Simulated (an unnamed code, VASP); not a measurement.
**MoS2 in two plane-wave programs**

Wanted: the spread between two codes on one cell, functional and k mesh. Of the first pair: The structure shown is the start of the unnamed-code relaxation below; VASP solves that cell, so the two are compared at the walk's first step.

Calculated with the unnamed code; plane waves, with VASP 6.6.1 beside it; PBEsol with D3(BJ).

**1. Set-up**

The cell holds 6 atoms: 4 S and 2 Mo. Its edges and angles: a = 3.169 Å, b = 3.169 Å, c = 24.292 Å, α = 90.0°, β = 90.0°, γ = 120.0°. It derives from MoS2. As first built, before any earlier steps moved the atoms or strained the cell (in the runner's words): kind sheets cut from a layered crystal; sheets 2. Vacuum lies along c.

**2. The unnamed code: relaxation, PBEsol with D3(BJ)**

The unnamed code runs on its default PAW (the set named soft_2) files.

The two programs are compared at the cell with which this relaxation starts, whose forces are those of its first step.

The input, input.yaml:

```yaml
crystal:
  lattice:
    - [3.169, 0.0, 0.0]
    - [-1.5845, 2.744434505, 0.0]
    - [0.0, 0.0, 24.292296]
  atoms:
    - { symbol: S, position: [0.333333333, 0.666666667, 0.691260143] }
    - { symbol: Mo, position: [0.666666667, 0.333333333, 0.626830333] }
    - { symbol: S, position: [0.333333333, 0.666666667, 0.562400524] }
    - { symbol: S, position: [0.666666667, 0.333333333, 0.437599476] }
    - { symbol: Mo, position: [0.333333333, 0.666666667, 0.373169667] }
    - { symbol: S, position: [0.666666667, 0.333333333, 0.308739857] }
kpoints:
  mp_grid: { grid: [12, 12, 1] }
scf:
  occupations: { method: fermi_dirac, width: 0.02 }
  n_extra_bands: 8
hamiltonian:
  xc: pbesol
  pseudopotentials: { kind: paw }
  dispersion: d3bj
output:
  forces: true
  write_potential: true
  volumetric_format: []
relax:
  f_tol: 0.03
  max_steps: 45
  cell: { fix: [c, alpha, beta] }
```

Launch:

```bash
> dft run input.yaml --threads 4 --pin off --max-ram 12288MiB --backend cpu --events-out ev --progress --plain --runs-dir out
```

Numbers of over 12 decimals in the logs are rounded to 6 here.

The program printed:

```text
scf.n_extra_bands = 8 over 26 filled bands (N_el = 52.0): the run solves 34 bands
Engine: dft, aarch64-unknown-linux-gnu
Pseudopotentials: kind: paw
Pseudopotential: S, paw, valence charge 6, recommended cutoff 420 eV (normal), S.paw
Pseudopotential: Mo, paw, valence charge 14, recommended cutoff 420 eV (normal), Mo.paw
Functional definition: PBEsol
  exchange = pbesol_x
  correlation = pbesol_c
Crystal: 6 atoms, lattice volume = 211.273 Å³
Basis set: ecut = 420 eV, 4113 PW (Γ), exchange–correlation on 48×48×360 points (8 copies of the dense FFT grid, shifted against one another)
Bands: 34, of which v1, the nominal top of the filled ones, is band 26 counted from 1 (25 counted from 0)
Symmetry: 12 space group operations
Space group: P-3m1 (ITA 164), of the structure as read, at distance tolerance 6.0e-5 Å
k-points: 19 of 144
Non-local potential: S, projectors of the file, l = 0: 2, l = 1: 2, l = 2: 2
Non-local potential: Mo, projectors of the file, l = 0: 3, l = 1: 2, l = 2: 2, l = 3: 1
PAW form: soft (Blöchl's): semilocal exchange-correlation on the pseudo side does not see the compensation charge
PAW frozen core: S, regenerated for the run's functional, and the local potential with it (the file was generated under x = pbe(κ = 0.804, μ = 0.219515), c = pbe(β = 0.066725))
PAW frozen core: Mo, regenerated for the run's functional, and the local potential with it (the file was generated under x = pbe(κ = 0.804, μ = 0.219515), c = pbe(β = 0.066725))
PAW one-centre angular grid: S, 110 points (default); XC on 64 Gauss nodes
PAW one-centre angular grid: Mo, 590 points (default); XC on 64 Gauss nodes
Initial density: superposition of atomic densities (neutral atoms: chi_scale 0, normalization atom), corrected by the library's trained network
Initial wavefunctions: pseudopotential atomic-orbital guess
Functional: x = pbesol(κ = 0.804, μ = 0.123457), c = pbesol(β = 0.046)
SCF iter   1: F=—  HF=-13342.097839 eV  |F-HF|=—  |Δ(HF+E_count)|=         —  Δρ=5.14e-3  dr2=1.08e-1  ethr=1.77e-3  ⟨swp⟩=11.7  Hψ=3780  notcnv=0
preconditioner: auto → none  [insulator: Δε(μ)=1.190 eV  Ē_g=8.073 eV  σ=0.020 eV  W_gap=1.00  n_scr=16 (ndim 8)  ℏωp=15.3 eV  f_vac=0.483  D(μ)=0.00/eV (n_scr^D=0)  ε∞_Penn≈4.6]
SCF iter   2: F=—  HF=-13342.225204 eV  |F-HF|=—  |Δ(HF+E_count)|=   1.27e-1  Δρ=8.32e-3  dr2=1.40e0  ethr=2.08e-4  ⟨swp⟩=4.2  Hψ=1556  notcnv=0  defer=50  recentre
SCF iter   3: F=—  HF=-13342.094023 eV  |F-HF|=—  |Δ(HF+E_count)|=   1.31e-1  Δρ=3.46e-3  dr2=4.22e-2  ethr=2.08e-4  ⟨swp⟩=4.1  Hψ=1359  notcnv=0  defer=47
SCF iter   4: F=—  HF=-13342.095031 eV  |F-HF|=—  |Δ(HF+E_count)|=   1.01e-3  Δρ=2.04e-3  dr2=8.37e-3  ethr=8.11e-5  ⟨swp⟩=2.3  Hψ=913  notcnv=0  defer=48
SCF iter   5: F=—  HF=-13342.096715 eV  |F-HF|=—  |Δ(HF+E_count)|=   1.68e-3  Δρ=6.71e-4  dr2=3.30e-4  ethr=1.61e-5  ⟨swp⟩=2.3  Hψ=953  notcnv=0  defer=47
SCF iter   6: F=—  HF=-13342.097012 eV  |F-HF|=—  |Δ(HF+E_count)|=   2.97e-4  Δρ=2.01e-4  dr2=1.01e-4  ethr=6.35e-7  ⟨swp⟩=2.6  Hψ=1065  notcnv=0  defer=47
SCF iter   7: F=—  HF=-13342.097027 eV  |F-HF|=—  |Δ(HF+E_count)|=   1.50e-5  Δρ=4.15e-5  dr2=2.90e-6  ethr=1.95e-7  ⟨swp⟩=2.6  Hψ=924  notcnv=0  defer=47
SCF iter   8: F=—  HF=-13342.096892 eV  |F-HF|=—  |Δ(HF+E_count)|=   1.34e-4  Δρ=1.19e-5  dr2=2.40e-7  ethr=5.57e-9  ⟨swp⟩=2.4  Hψ=1059  notcnv=0  defer=47
SCF iter   9: F=-13342.096892 eV  HF=-13342.096892 eV  |F-HF|=1.11e-8  |Δ(HF+E_count)|=   6.93e-8  Δρ=2.18e-6  dr2=2.34e-8  ethr=1.92e-10  ⟨swp⟩=10.5  Hψ=4696  notcnv=0
SCF 1 converged in 9 iterations: F = -13342.096892 eV  dr2 = 2.34e-8
  greatest PAW one-centre occupation: 0.999 electrons in one spin orbital (limit 2), on the Mo atom at site 4 (counted from 0), in its partial waves of l = 0
relax step   1: F+E_penalty+E_count = -13342.09689221 eV  Δ(F+E_penalty+E_count) = +0.000e0 eV  max|allowed force component| = 3.841e-1 eV/Å  Δτ_max = 0.0000 Å  P = -2.854 GPa  Ω = 211.273 Å³  fix = [c, alpha, beta]  reactions: c -2.313 GPa  (9 SCF iters, dr2 threshold 1.00e-7 eV, accepted)
[...]
relax step   4: F+E_penalty+E_count = -13342.20025060 eV  Δ(F+E_penalty+E_count) = -1.045e-3 eV  max|allowed force component| = 1.611e-2 eV/Å  Δτ_max = 0.0339 Å  P = -0.062 GPa  Ω = 204.067 Å³  energy of the carried Pulay correction = +2.897e-4 eV  fix = [c, alpha, beta]  reactions: c -0.005 GPa  (9 SCF iters, dr2 threshold 8.44e-8 eV, accepted)
[...]
relax step   5: F+E_penalty+E_count = -13342.20043707 eV  Δ(F+E_penalty+E_count) = -1.865e-4 eV  max|allowed force component| = 9.503e-4 eV/Å  Δτ_max = 0.0075 Å  P = -0.004 GPa  Ω = 203.854 Å³  energy of the carried Pulay correction = +2.984e-4 eV  fix = [c, alpha, beta]  reactions: c -0.006 GPa  (8 SCF iters, dr2 threshold 2.04e-8 eV, accepted)
[...]
relax step   6: F+E_penalty+E_count = -13342.20013886 eV  Δ(F+E_penalty+E_count) = +2.982e-4 eV  max|allowed force component| = 1.033e-3 eV/Å  Δτ_max = 0.0000 Å  P = -0.003 GPa  Ω = 203.854 Å³  fix = [c, alpha, beta]  reactions: c -0.005 GPa  stress off target by 2.28e-3 GPa on what of the cell is left free  SCF on the basis re-selected at this cell (its energy is not comparable with the rows above)  (7 SCF iters)
basis re-selected at this cell: Δ(F+E_penalty+E_count) = +2.982e-4 eV, ΔP = +0.000 GPa vs the last step (what re-selecting the basis moved, of the pressure what is left beyond the Pulay correction that the steps carried, after the strain that the cell walked since its last selection, with what the two solves' SCF thresholds leave and, on support functions, any second-order correction that the steps lacked; it is no m [...]
SCF converged after 7 iterations
Free energy (F): -13342.200139 eV
Harris-Foulkes:  -13342.200139 eV  (|F-HF|=3.09e-11)
Internal energy: -13342.200139 eV  (E = F + TS)
E sigma→0 (E₀):  -13342.200139 eV
Fermi energy:    3.632987 eV
--- Per-component energies (eV) ---
  E_band       = -715.032886
  E_kinetic    = 1316.542473
  E_local      = -39088.961611  (includes V_loc(G=0)·N_el)
  E_nonlocal   = 403.101174
  E_hartree    = 18887.583174
  E_xc         = -752.897588
  E_vxc        = -811.170132  (∫ρ·V_xc dr)
  E_paw        = -8624.019737  (= ΣΔE_a)
  E_vpaw       = -309.711968  (= ΣTr[D̂ρ^β])
  E_aug_tail   = 0.000065  (compensation charges beyond the density's cutoff)
  E_ewald      = 14517.722972
  E_disp       = -1.937456  (pairwise vdW)
  E_core_change = 0.666396  (= ΣΔE_core)
  E_smearing   = -0.000000  (= −TS)
  E_closure    = -0.000000  (closes the sum)
  Σ components = -13342.200139   (vs F -13342.200139, Δ=0.00e0)
--- Forces (eV/Å), atoms counted from 1 ---
  atom   1  S      0.00000000     0.00000000     0.00103253
  atom   2  Mo     0.00000000     0.00000000    -0.00002887
  atom   3  S      0.00000000     0.00000000     0.00086207
  atom   4  S      0.00000000    -0.00000000    -0.00086207
  atom   5  Mo     0.00000000    -0.00000000     0.00002887
  atom   6  S      0.00000000    -0.00000000    -0.00103253
  max |Σ_I F_I| component: 3.47e-18 eV/Å
--- Stress (GPa, compression-positive) ---
       -0.002284       0.000000       0.000000
        0.000000      -0.002284       0.000000
        0.000000       0.000000      -0.005216
  P = ⅓ Tr σ = -0.0033 GPa (-0.033 kbar)
--- Band table (eV; the first three rows and the last of 19) ---
  k-point 0: bands = [... 22 lower, 1.1047, 1.2269, 2.1311, 3.1417, 5.4171, 5.4171, 5.4591, 5.4591, ... 4 higher]
  k-point 1: bands = [... 22 lower, 1.2050, 1.5966, 2.1292, 2.9543, 5.3052, 5.3214, 5.4092, 5.4477, ... 4 higher]
  k-point 2: bands = [... 22 lower, 1.2036, 1.6465, 2.0155, 2.3675, 4.8102, 5.0556, 5.1665, 5.2040, ... 4 higher]
  k-point 18: bands = [... 22 lower, 0.3617, 0.3617, 2.4107, 2.5630, 4.4149, 4.4149, 5.0663, 5.8582, ... 4 higher]
--- Relaxed structure (5 steps of the walk, 5 accepted, 1 SCFs on fresh bases) ---
  F+E_penalty+E_count = -13342.20013886 eV   max|allowed force component| = 1.033e-3 eV/Å   (the final SCF, on the basis selected at the relaxed cell)
  cell:  # Å, volume = 203.8539 Å³
    - [3.112863, 0.0, 0]
    - [-1.556431, 2.695818, 0]
    - [0, 0, 24.292296]
  atoms:
    - { symbol: S, position: [0.333333, 0.666667, 0.685088] }
    - { symbol: Mo, position: [0.666667, 0.333333, 0.620704] }
    - { symbol: S, position: [0.333333, 0.666667, 0.556332] }
    - { symbol: S, position: [0.666667, 0.333333, 0.443668] }
    - { symbol: Mo, position: [0.333333, 0.666667, 0.379296] }
    - { symbol: S, position: [0.666667, 0.333333, 0.314912] }
```

The job ended after 15 s (4 threads of Arm Neoverse V1, shared host; peak memory 0.61 GiB).

**3. VASP: single point, PBEsol with D3(BJ), start cell, pair 1**

The same cell, functional, mesh and smearing now go to VASP, with its own data sets.

Lines of VASP's logs that name or quote its potential files are left out.

The input, INCAR:

```
SYSTEM = MoS2
PREC = Accurate
ENCUT = 400
EDIFF = 1E-06
NELM = 120
ISMEAR = -1
SIGMA = 0.02
LREAL = .FALSE.
ALGO = Normal
GGA = PS
IVDW = 12
NBANDS = 32
LASPH = .TRUE.
LORBIT = 11
LWAVE = .FALSE.
LCHARG = .FALSE.
ISIF = 2
GGA_COMPAT = .FALSE.
EFERMI = MIDGAP
KPAR = 2
```

The input, POSCAR:

```
MoS2
1.0
    3.1690000000      0.0000000000      0.0000000000
   -1.5845000000      2.7444350000      0.0000000000
    0.0000000000      0.0000000000     24.2922960000
S Mo
4 2
Direct
    0.3333332726      0.6666665452      0.6912601427
    0.3333332726      0.6666665452      0.5624005240
    0.6666667274      0.3333334548      0.4375994760
    0.6666667274      0.3333334548      0.3087398573
    0.6666667274      0.3333334548      0.6268303334
    0.3333332726      0.6666665452      0.3731696666
```

The input, KPOINTS:

```
Automatic mesh
0
Gamma
12 12 1
0 0 0
```

The projector-augmented-wave data sets are S and Mo_sv (PBE family, release 64).

Launch:

```bash
> mpirun -np 2 vasp_std
```

The program printed:

```text
[banner, memory and clock lines left out]
running    2 mpi-ranks, on    1 nodes
 distrk:  each k-point on    1 cores,    2 groups
 distr:  one band on    1 cores,    1 groups

 POSCAR found type information on POSCAR S Mo
 POSCAR found :  2 types and       6 ions
|                                                                             |
|               ----> ADVICE to this user running VASP <----                  |
|                                                                             |
|     You enforced a specific xc type in the INCAR file but a different       |
|     [... a line on the potential file left out ...]
|     I HOPE YOU KNOW WHAT YOU ARE DOING!                                     |
|                                                                             |

 LDA part: xc-table for (Slater+PW92), standard interpolation
 POSCAR, INCAR and KPOINTS ok, starting setup
 FFT: planning ... GRIDC
 FFT: planning ... GRID_SOFT
 FFT: planning ... GRID
 WAVECAR not read
 entering main loop
       N       E                     dE             d eps       ncg     rms          rms(c)
DAV:   1     0.368948939779E+03    0.36895E+03   -0.25545E+04  1544   0.115E+03
DAV:   2    -0.248837050689E+02   -0.39383E+03   -0.38539E+03  1552   0.309E+02
DAV:   3    -0.490625030479E+02   -0.24179E+02   -0.23947E+02  1520   0.700E+01
DAV:   4    -0.498343210695E+02   -0.77182E+00   -0.76923E+00  1664   0.123E+01
DAV:   5    -0.498507465430E+02   -0.16425E-01   -0.16414E-01  1456   0.182E+00    0.350E+01
DAV:   6    -0.476397943687E+02    0.22110E+01   -0.19531E+01  1344   0.242E+01    0.125E+01
DAV:   7    -0.472838456728E+02    0.35595E+00   -0.93993E+00  1376   0.160E+01    0.822E+00
DAV:   8    -0.468505628226E+02    0.43328E+00   -0.17000E+00  1536   0.732E+00    0.288E+00
DAV:   9    -0.468628288407E+02   -0.12266E-01   -0.18554E-01  1640   0.204E+00    0.145E+00
DAV:  10    -0.468494192807E+02    0.13410E-01   -0.76085E-02  1488   0.160E+00    0.334E-01
DAV:  11    -0.468490183601E+02    0.40092E-03   -0.33427E-03  1528   0.318E-01    0.196E-01
DAV:  12    -0.468487652342E+02    0.25313E-03   -0.51846E-04  1512   0.104E-01    0.985E-02
DAV:  13    -0.468486597249E+02    0.10551E-03   -0.53236E-04  1528   0.108E-01    0.302E-02
DAV:  14    -0.468487135391E+02   -0.53814E-04   -0.50957E-05  1536   0.358E-02    0.127E-02
DAV:  15    -0.468487675371E+02   -0.53998E-04   -0.43063E-05  1312   0.192E-02    0.876E-03
DAV:  16    -0.468487769713E+02   -0.94343E-05   -0.14428E-05  1320   0.162E-02    0.862E-03
DAV:  17    -0.468488050758E+02   -0.28104E-04   -0.22508E-06  1120   0.657E-03    0.789E-03
DAV:  18    -0.468488319610E+02   -0.26885E-04   -0.86782E-06  1160   0.121E-02    0.359E-03
DAV:  19    -0.468488485033E+02   -0.16542E-04   -0.17079E-06  1088   0.351E-03    0.365E-03
DAV:  20    -0.468488757930E+02   -0.27290E-04   -0.13669E-06   960   0.469E-03    0.827E-04
DAV:  21    -0.468488934851E+02   -0.17692E-04   -0.13108E-06  1064   0.236E-03    0.932E-04
DAV:  22    -0.468488971061E+02   -0.36209E-05   -0.15700E-07   888   0.105E-03    0.623E-04
DAV:  23    -0.468488986068E+02   -0.15008E-05   -0.89137E-08   856   0.644E-04    0.254E-04
DAV:  24    -0.468488991008E+02   -0.49394E-06   -0.36331E-08   744   0.460E-04
   1 F= -.48658544E+02 E0= -.48658544E+02  d E =-.196076E-14
```

(Continued in part 2 of 2.)

[Lines on the potential files, build, host, timing and source positions are cut from VASP's logs without a mark.]

[Logs are printed without paths, hosts, clocks, repeated set-up lines and the standing remarks that a program may print on its own settings, such as how far it seeks lower states.]

[Hosts, paths, dates, database ids (printed as entryN), source tags and the programs' standing remarks are cut or masked in the printed files.]

[VASP runs that did not converge can be left out without a line of their own.]
